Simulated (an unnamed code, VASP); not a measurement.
# Cross-check of BN between VASP and the unnamed code, part 2 of 3

Aim: how closely do two programs agree when they are given the same cell, functional and k mesh? The cell is taken from a series of runs on this material, whose earlier steps may have relaxed, scaled, displaced or heated it; both programs get it as it stands.

VASP 6.6.1 and the unnamed code.

So far: The structure; VASP: zone-centre phonons, PBEsol with D3(BJ), pair 1.

## Step 3: unnamed code: zone-centre phonons, PBEsol with D3(BJ), pair 1

Level of this step: the unnamed code beside VASP: Kohn-Sham DFT, plane waves, PBEsol with D3(BJ) (unnamed code).

The unnamed code runs on its PAW soft_1 files.

The same cell, functional and mesh now go to the unnamed code, which takes its cutoff from its data sets.

File input.yaml:

```yaml
crystal:
  lattice:
    - [2.5010656358, 0.0, 0.0]
    - [-1.2505328179, 2.1659863772, 0.0]
    - [0.0, 0.0, 6.5347628925]
  atoms:
    - { symbol: B, position: [0.3333333333, 0.6666666667, 0.25] }
    - { symbol: B, position: [0.6666666667, 0.3333333333, 0.75] }
    - { symbol: "N", position: [0.3333333333, 0.6666666667, 0.75] }
    - { symbol: "N", position: [0.6666666667, 0.3333333333, 0.25] }
kpoints:
  mp_grid: { grid: [12, 12, 4] }
hamiltonian:
  xc: pbesol
  dispersion: d3bj
  pseudopotentials: { kind: paw, paw: { folder: soft_1 }, xc_functional: pbe }
scf:
  occupations: { method: fixed }
output:
  eigenvalues: true
phonons:
  method: dfpt
  dielectric: true
  rigid_motions: translations
```

On the command line:

```console
$ dft run input.yaml --threads 4 --pin off --max-ram 16384MiB --backend cpu --events-out ev --progress --plain --runs-dir out
```

Numbers of over 12 decimals in the logs are rounded to 6 here.

Log:

```text
Engine: dft, aarch64-unknown-linux-gnu
Pseudopotentials: kind: paw
Pseudopotential: B, paw, valence charge 3, recommended cutoff 420 eV (normal), soft_1/B.paw
Pseudopotential: N, paw, valence charge 5, recommended cutoff 420 eV (normal), soft_1/N.paw
Functional definition: PBEsol
  exchange = pbesol_x
  correlation = pbesol_c
Crystal: 4 atoms, lattice volume = 35.401 Å³
Basis set: ecut = 420 eV, 687 PW (Γ), exchange–correlation on 36×36×96 points (8 copies of the dense FFT grid, shifted against one another)
Bands: 12, of which v1, the nominal top of the filled ones, is band 8 counted from 1 (7 counted from 0)
Symmetry: 24 space group operations
k-points: 164 of 576 (irreducible under 2 space group operations, time reversal used)
Non-local potential: B, projectors of the file, l = 0: 2, l = 1: 2, l = 2: 1
Non-local potential: N, projectors of the file, l = 0: 2, l = 1: 2, l = 2: 1
PAW form: soft (Blöchl's): semilocal exchange-correlation on the pseudo side does not see the compensation charge
PAW frozen core: B, regenerated for the run's functional, and the local potential with it (the file was generated under x = pbe(κ = 0.804, μ = 0.219515), c = pbe(β = 0.066725))
PAW frozen core: N, regenerated for the run's functional, and the local potential with it (the file was generated under x = pbe(κ = 0.804, μ = 0.219515), c = pbe(β = 0.066725))
PAW one-centre angular grid: B, 110 points (default); XC on 64 Gauss nodes
PAW one-centre angular grid: N, 110 points (default); XC on 64 Gauss nodes
Initial density: superposition of atomic densities (chi_scale 0.1, normalization cell, long waves kept (reshape's long-wave potential 0.01 eV rms))
Initial wavefunctions: pseudopotential atomic-orbital guess
Functional: x = pbesol(κ = 0.804, μ = 0.123457), c = pbesol(β = 0.046)
SCF iter   1: F=—  HF=-1070.502918 eV  |F-HF|=—  |Δ(HF+E_count)|=         —  Δρ=1.43e-1  dr2=7.05e0  ethr=3.10e-3  ⟨swp⟩=5.0  Hψ=10472  notcnv=0  defer=243
preconditioner: auto → none  [insulator: Δε(μ)=5.668 eV  Ē_g=16.987 eV  n_scr=4 (ndim 8)  ℏωp=25.0 eV  f_vac=0.000  ε∞_Penn≈3.2]
SCF iter   2: F=—  HF=-1068.224581 eV  |F-HF|=—  |Δ(HF+E_count)|=    2.28e0  Δρ=6.78e-2  dr2=8.65e-1  ethr=3.10e-3  ⟨swp⟩=3.0  Hψ=5569  notcnv=0  defer=313
SCF iter   3: F=—  HF=-1067.990585 eV  |F-HF|=—  |Δ(HF+E_count)|=   2.34e-1  Δρ=2.24e-2  dr2=9.84e-2  ethr=3.10e-3  ⟨swp⟩=2.5  Hψ=4248  notcnv=0  defer=317
SCF iter   4: F=—  HF=-1067.974839 eV  |F-HF|=—  |Δ(HF+E_count)|=   1.57e-2  Δρ=8.53e-3  dr2=1.45e-2  ethr=6.15e-4  ⟨swp⟩=1.7  Hψ=2652  notcnv=0  defer=326
SCF iter   5: F=—  HF=-1067.972982 eV  |F-HF|=—  |Δ(HF+E_count)|=   1.86e-3  Δρ=1.30e-3  dr2=3.06e-4  ethr=9.06e-5  ⟨swp⟩=3.0  Hψ=3623  notcnv=0  defer=328
SCF iter   6: F=—  HF=-1067.973004 eV  |F-HF|=—  |Δ(HF+E_count)|=   2.26e-5  Δρ=1.70e-4  dr2=6.17e-6  ethr=1.91e-6  ⟨swp⟩=2.0  Hψ=3163  notcnv=0  defer=320
SCF iter   7: F=—  HF=-1067.973004 eV  |F-HF|=—  |Δ(HF+E_count)|=   1.47e-7  Δρ=6.68e-6  dr2=1.28e-8  ethr=3.86e-8  ⟨swp⟩=2.8  Hψ=3319  notcnv=0  defer=13
SCF iter   8: F=—  HF=-1067.973004 eV  |F-HF|=—  |Δ(HF+E_count)|=   1.79e-7  Δρ=2.55e-7  dr2=2.00e-11  ethr=1.00e-12  ⟨swp⟩=6.5  Hψ=14241  notcnv=0
SCF iter   9: F=-1067.973004 eV  HF=-1067.973004 eV  |F-HF|=0.00e0  |Δ(HF+E_count)|=  2.00e-11  Δρ=1.98e-8  dr2=1.18e-13  ethr=1.00e-12  ⟨swp⟩=4.0  Hψ=8488  notcnv=0
SCF 1 converged in 9 iterations: F = -1067.973004 eV  dr2 = 1.18e-13
  greatest PAW one-centre occupation: 0.798 electrons in one spin orbital (limit 2), on the N atom at site 3 (counted from 0), in its partial waves of l = 0
DFPT response loops at Γ: preconditioner auto → Resta (q_TF=auto, 2.390 Å⁻¹)  ε∞=3.8 (no band partly filled); β = 1.00, the filter's whole step (`scf.mixing.beta` (0.50) is not read by the response loops at its default; to damp them type it under 1.00, their step now; it binds the ground state too); Broyden in place of MSR1
SCF converged after 9 iterations
Free energy (F): -1067.973004 eV
Harris-Foulkes:  -1067.973004 eV  (|F-HF|=0.00e0)
Internal energy: -1067.973004 eV  (E = F + TS)
E sigma→0 (E₀):  -1067.973004 eV
Fermi energy:    4.854591 eV
--- Per-component energies (eV) ---
  E_band       = -36.364168
  E_kinetic    = 362.085449
  E_local      = -642.253455  (includes V_loc(G=0)·N_el)
  E_nonlocal   = 86.701208
  E_hartree    = 215.332360
  E_xc         = -182.183534
  E_vxc        = -225.732475  (∫ρ·V_xc dr)
  E_paw        = -398.315322  (= ΣΔE_a)
  E_vpaw       = -47.831438  (= ΣTr[D̂ρ^β])
  E_aug_tail   = 0.001827  (compensation charges beyond the density's cutoff)
  E_ewald      = -509.015722
  E_disp       = -0.411434  (pairwise vdW)
  E_core_change = 0.085619  (= ΣΔE_core)
  E_smearing   = -0.000000  (= −TS)
  E_closure    = -0.000000  (closes the sum)
  Σ components = -1067.973004   (vs F -1067.973004, Δ=0.00e0)
--- Band table (eV; the first three rows and the last of 164) ---
  k-point 0: bands = [... 4 lower, 3.5394, 3.5394, 3.5838, 3.5838, 10.0000, 15.2250, 16.3864, 16.3864]
  k-point 1: bands = [... 4 lower, 3.5459, 3.5459, 3.5769, 3.5769, 10.7476, 14.3377, 16.4070, 16.4070]
  k-point 2: bands = [... 4 lower, 3.5617, 3.5617, 3.5617, 3.5617, 12.4973, 12.4973, 16.4572, 16.4572]
  k-point 163: bands = [... 4 lower, -1.0187, -1.0187, 3.6862, 3.6862, 10.4941, 10.4941, 16.8369, 16.8369]
--- Phonons (Γ-DFPT): 4 representative perturbations + reference, on 164 of 576 k-points (Σ response iterations 12) ---
  k mesh reduced under 2 symmetry operations, with k and −k counted as one. Each operation leaves every solved perturbation unchanged. A smaller set is not considered because the run solves the response to a homogeneous field
  ASR residual: 1.261e-5 → 0.000e0 eV/Å²; symmetrization residual: 1.176e-6 eV/Å²
  pairwise dispersion correction: d3bj (s6 = 1.0, s8 = 2.9491, a1 = 0.4466, a2_bohr = 6.1742), with the weights of each atom's references fixed at the reference crystal's, and the forces and stress that the weights' published response gives there kept as a pressure on the atom's counted neighbours (hamiltonian.dispersion)
  ASR residual per site (eV/Å²): 1.26e-5 1.26e-5 6.62e-6 6.62e-6
  Γ frequencies (cm⁻¹): 0.00 0.00 0.00 49.15 49.15 115.18 736.73 790.98 1367.89 1367.89 1367.90 1367.90
  ε∞ (high-frequency dielectric tensor):
        4.857820     0.000000     0.000000
        0.000000     4.857820     0.000000
        0.000000     0.000000     2.820385
  ε⁰ (static dielectric tensor: ions relaxed, cell fixed):
        6.650115    -0.000000     0.000000
       -0.000000     6.650115     0.000000
        0.000000     0.000000     3.333367
  ε⁰ − ε∞ (ionic part):
        1.792294    -0.000000     0.000000
       -0.000000     1.792294     0.000000
        0.000000     0.000000     0.512982
  softest optical mode at Γ: 49.15 cm⁻¹; the repairs (sum rule, projections) moved no ω² at Γ by more than (0.82 cm⁻¹)²
  Born effective charges Z* (e; rows j = field, columns β = displacement):
    site 0:
         2.71299    0.00000    0.00000
         0.00000    2.71299    0.00000
         0.00000    0.00000    0.78171
    site 1:
         2.71299    0.00000    0.00000
         0.00000    2.71299    0.00000
         0.00000    0.00000    0.78171
    site 2:
        -2.71299   -0.00000   -0.00000
         0.00000   -2.71299   -0.00000
         0.00000   -0.00000   -0.78171
    site 3:
        -2.71299   -0.00000   -0.00000
         0.00000   -2.71299   -0.00000
         0.00000   -0.00000   -0.78171
  Z* charge neutrality: 1.047e-5 e pre-enforcement
  k-mesh period / interband length: 30.0 Å / 1.35 Å = 22.19 at k = (0.0000, -0.5000, 0.2500), direct gap 4.787 eV — 14 or more, which is no proof of convergence
  optical modes at Γ without the LO–TO term, one row a degenerate level:
      ω (cm⁻¹)  modes    IR ((D/Å)²/amu)
         49.15      2             0.0000
        115.18      1             0.0000
        736.73      1             4.6213
[...]
optical modes at Γ + LO–TO along q̂ = [1.0000, 0.0000, 0.0000]:
      ω (cm⁻¹)  modes    IR ((D/Å)²/amu)
[...]
optical modes at Γ + LO–TO along q̂ = [0.0000, 1.0000, 0.0000]:
      ω (cm⁻¹)  modes    IR ((D/Å)²/amu)
[...]
1367.90      1            55.6629
       1600.47      1            55.6629
  optical modes at Γ + LO–TO along q̂ = [0.0000, 0.0000, 1.0000]:
      ω (cm⁻¹)  modes    IR ((D/Å)²/amu)
         49.15      2             0.0000
        115.18      1             0.0000
        790.98      1             0.0000
        800.93      1             4.6213
       1367.89      2             0.0000
       1367.90      2           111.3259
```

It took 11 s on 4 threads of Arm Neoverse V2, shared host; peak memory 0.55 GiB.

## Step 4: Comparison

Known differences besides the potentials themselves: fixed occupations in the unnamed code, narrow Gaussian smearing in VASP; the cutoff is 420 eV in the unnamed code and 600 eV in VASP; the unnamed code makes its cores anew for this functional, VASP keeps those of its PBE data sets; the unnamed code takes the dispersion share of the force constants at frozen C6 weights, VASP differentiates the full forces; VASP uses finite displacements, the unnamed code perturbation theory. Total energies have different zeros and are not compared.

Compared:

| quantity | unnamed code | VASP | difference |
| --- | --- | --- | --- |
| optical mode 1 to 2 (cm⁻¹) | 49.1 | 48.2 | +0.9 |
| optical mode 3 (cm⁻¹) | 115.2 | 115.0 | +0.19 % |
| optical mode 4 (cm⁻¹) | 736.7 | 736.6 | +0.02 % |
| optical mode 5 (cm⁻¹) | 791.0 | 791.2 | -0.03 % |
| optical mode 6 to 9 (cm⁻¹) | 1367.9 | 1368.9 | -0.07 % |

Modes are paired by rising frequency, not by their patterns, so a pair may set unlike modes beside each other; they are those without the splitting of longitudinal modes.

## Step 5: unnamed code: zone-centre phonons, PBEsol with D3(BJ), pair 2

Second derivatives magnify differences that forces hide, and they need a tight electronic threshold. The cell compared in this pair holds 36.09 Å³, against 35.40 Å³ for the pair before.

The cell is taken from a series of runs on this material, whose earlier steps may have relaxed, scaled, displaced or heated it; both programs get it as it stands.

Changes to input.yaml since step 3:

```diff
@@ -2,5 +2,5 @@
   lattice:
-    - [2.5010656358, 0.0, 0.0]
-    - [-1.2505328179, 2.1659863772, 0.0]
-    - [0.0, 0.0, 6.5347628925]
+    - [2.502068106, 0.0, 0.0]
+    - [-1.251034053, 2.1668545418, 0.0]
+    - [0.0, 0.0, 6.6575575016]
   atoms:
```

Log:

```text
[...]
Crystal: 4 atoms, lattice volume = 36.095 Å³
Basis set: ecut = 420 eV, 713 PW (Γ), exchange–correlation on 36×36×96 points (8 copies of the dense FFT grid, shifted against one another)
Bands: 12, of which v1, the nominal top of the filled ones, is band 8 counted from 1 (7 counted from 0)
Symmetry: 24 space group operations
k-points: 164 of 576 (irreducible under 2 space group operations, time reversal used)
[...]
optical modes at Γ + LO–TO along q̂ = [1.0000, 0.0000, 0.0000]:
      ω (cm⁻¹)  modes    IR ((D/Å)²/amu)
[...]
optical modes at Γ + LO–TO along q̂ = [0.0000, 1.0000, 0.0000]:
      ω (cm⁻¹)  modes    IR ((D/Å)²/amu)
[...]
optical modes at Γ + LO–TO along q̂ = [0.0000, 0.0000, 1.0000]:
      ω (cm⁻¹)  modes    IR ((D/Å)²/amu)
[...]
791.85      1             0.0000
        800.67      1             4.1571
       1365.74      2             0.0000
       1365.82      2           111.2550
[key lines of the parts left out:]
SCF converged after 9 iterations
Free energy (F): -1067.969533 eV
Fermi energy:    4.636260 eV
```

Run time: 11 s. Hardware: 4 threads of Arm Neoverse V2, shared host; peak memory 0.55 GiB.

## Step 6: VASP: zone-centre phonons, PBEsol with D3(BJ), pair 2

The same cell, functional and mesh now go to VASP, with its own data sets.

File INCAR:

```
SYSTEM = BN
PREC = Accurate
ENCUT = 600
EDIFF = 1E-08
NELM = 120
ISMEAR = 0
SIGMA = 0.01
LREAL = .FALSE.
ALGO = Normal
GGA = PS
IVDW = 12
NBANDS = 14
LORBIT = 11
LWAVE = .FALSE.
LCHARG = .FALSE.
ISIF = 2
IBRION = 6
NFREE = 2
POTIM = 0.015
NSW = 1
LASPH = .TRUE.
GGA_COMPAT = .FALSE.
EFERMI = MIDGAP
KPAR = 2
```

File POSCAR:

```
BN
1.0
    2.5020681060      0.0000000000      0.0000000000
   -1.2510340530      2.1668545418      0.0000000000
    0.0000000000      0.0000000000      6.6575575016
B N
2 2
Direct
    0.3333333333      0.6666666667      0.2500000000
    0.6666666667      0.3333333333      0.7500000000
    0.3333333333      0.6666666667      0.7500000000
    0.6666666667      0.3333333333      0.2500000000
```

File KPOINTS:

```
Automatic mesh
0
Gamma
12 12 4
0 0 0
```

The projector-augmented-wave data sets are B and N (PBE family, release 64).

On the command line:

```console
$ mpirun -np 2 vasp_std
```

Log:

```text
[banner, memory and clock lines left out]
running    2 mpi-ranks, on    1 nodes
[...]
[... a notice as in an earlier step ...]

 LDA part: xc-table for (Slater+PW92), standard interpolation
 POSCAR, INCAR and KPOINTS ok, starting setup
[...]
entering main loop
       N       E                     dE             d eps       ncg     rms          rms(c)
DAV:   1     0.641643678922E+02    0.64164E+02   -0.87174E+03  1596   0.118E+03
DAV:   2    -0.356087973153E+02   -0.99773E+02   -0.89539E+02  2206   0.268E+02
DAV:   3    -0.399878583513E+02   -0.43791E+01   -0.43450E+01  2124   0.566E+01
DAV:   4    -0.400229324304E+02   -0.35074E-01   -0.35062E-01  1812   0.537E+00
[...]
DAV:  13    -0.365722841967E+02   -0.69129E-07   -0.76429E-07  2142   0.684E-03    0.830E-04
DAV:  14    -0.365722842577E+02   -0.61021E-07   -0.10228E-07  1692   0.237E-03    0.207E-04
DAV:  15    -0.365722842553E+02    0.23770E-08   -0.16684E-09  1608   0.349E-04
   1 F= -.36975534E+02 E0= -.36975534E+02  d E =0.000000E+00
[... from here on, the cycles between the ionic steps are left out ...]
   2 F= -.36970820E+02 E0= -.36970820E+02  d E =0.000000E+00
   3 F= -.36970820E+02 E0= -.36970820E+02  d E =0.000000E+00
   4 F= -.36974047E+02 E0= -.36974047E+02  d E =0.000000E+00
   5 F= -.36974047E+02 E0= -.36974047E+02  d E =0.000000E+00
   6 F= -.36970814E+02 E0= -.36970814E+02  d E =0.000000E+00
   7 F= -.36970814E+02 E0= -.36970814E+02  d E =0.000000E+00
   8 F= -.36974017E+02 E0= -.36974017E+02  d E =0.000000E+00
   9 F= -.36974017E+02 E0= -.36974017E+02  d E =0.000000E+00
 Finite differences progress:
  Degree of freedom:   4/  4
  Displacement:        2/  2
  Total:               8/  8
```

OUTCAR, selected parts (step 6):

```text
 Edisp (eV)   -0.40325

 Edisp (eV)   -0.40325

  Total      -0.09228    -0.09228    -0.28522     0.00000     0.00000     0.00000
  in kB      -4.09614    -4.09614   -12.66027     0.00000     0.00000     0.00000
  external pressure =       -6.95 kB  Pullay stress =        0.00 kB

 POSITION                                       TOTAL-FORCE (eV/Angst)
 -----------------------------------------------------------------------------------
     -0.00000      1.44457      1.66439        -0.000000      0.000000      0.011343
      1.25103      0.72228      4.99317        -0.000000      0.000000     -0.196749
     -0.00000      1.44457      4.97817         0.000000     -0.000000      0.202243
      1.25103      0.72228      1.66439         0.000000     -0.000000     -0.016837
 -----------------------------------------------------------------------------------
    total drift:                                0.000000     -0.000000      0.000041

  FREE ENERGIE OF THE ION-ELECTRON SYSTEM (eV)
  ---------------------------------------------------
  free  energy   TOTEN  =       -36.9740168593 eV

  energy  without entropy=      -36.9740168593  energy(sigma->0) =      -36.97401686

[... 1 part as in an earlier step ...]

[... 2 further parts left out ...]
[key lines of the parts left out:]
E-fermi :   4.2653
```

Levels, forces or a CONTCAR printed for this step are those of its last displaced cell, not of the structure at rest.

## Step 7: Differences

The two programs side by side:

```csv
quantity,unnamed code,VASP,difference
optical mode 1 to 2 (cm⁻¹),44.6,43.5,+1.1
optical mode 3 (cm⁻¹),101.1,101.3,-0.27 %
optical mode 4 (cm⁻¹),742.3,742.2,+0.01 %
optical mode 5 (cm⁻¹),791.9,792.2,-0.04 %
optical mode 6 to 9 (cm⁻¹),1365.7,1366.8,-0.08 %
```

Modes are paired by rising frequency, not by their patterns, so a pair may set unlike modes beside each other; they are those without the splitting of longitudinal modes.

(Part 2 of 3 ends here.)

[Lines on the potential files, build, host, timing and source positions are cut from VASP's logs without a mark.]

[Logs are printed without paths, hosts, clocks, repeated set-up lines and the standing remarks that a program may print on its own settings, such as how far it seeks lower states.]

[Hosts, paths, dates, database ids (printed as entryN), source tags and the programs' standing remarks are cut or masked in the printed files.]

[VASP runs that did not converge can be left out without a line of their own.]
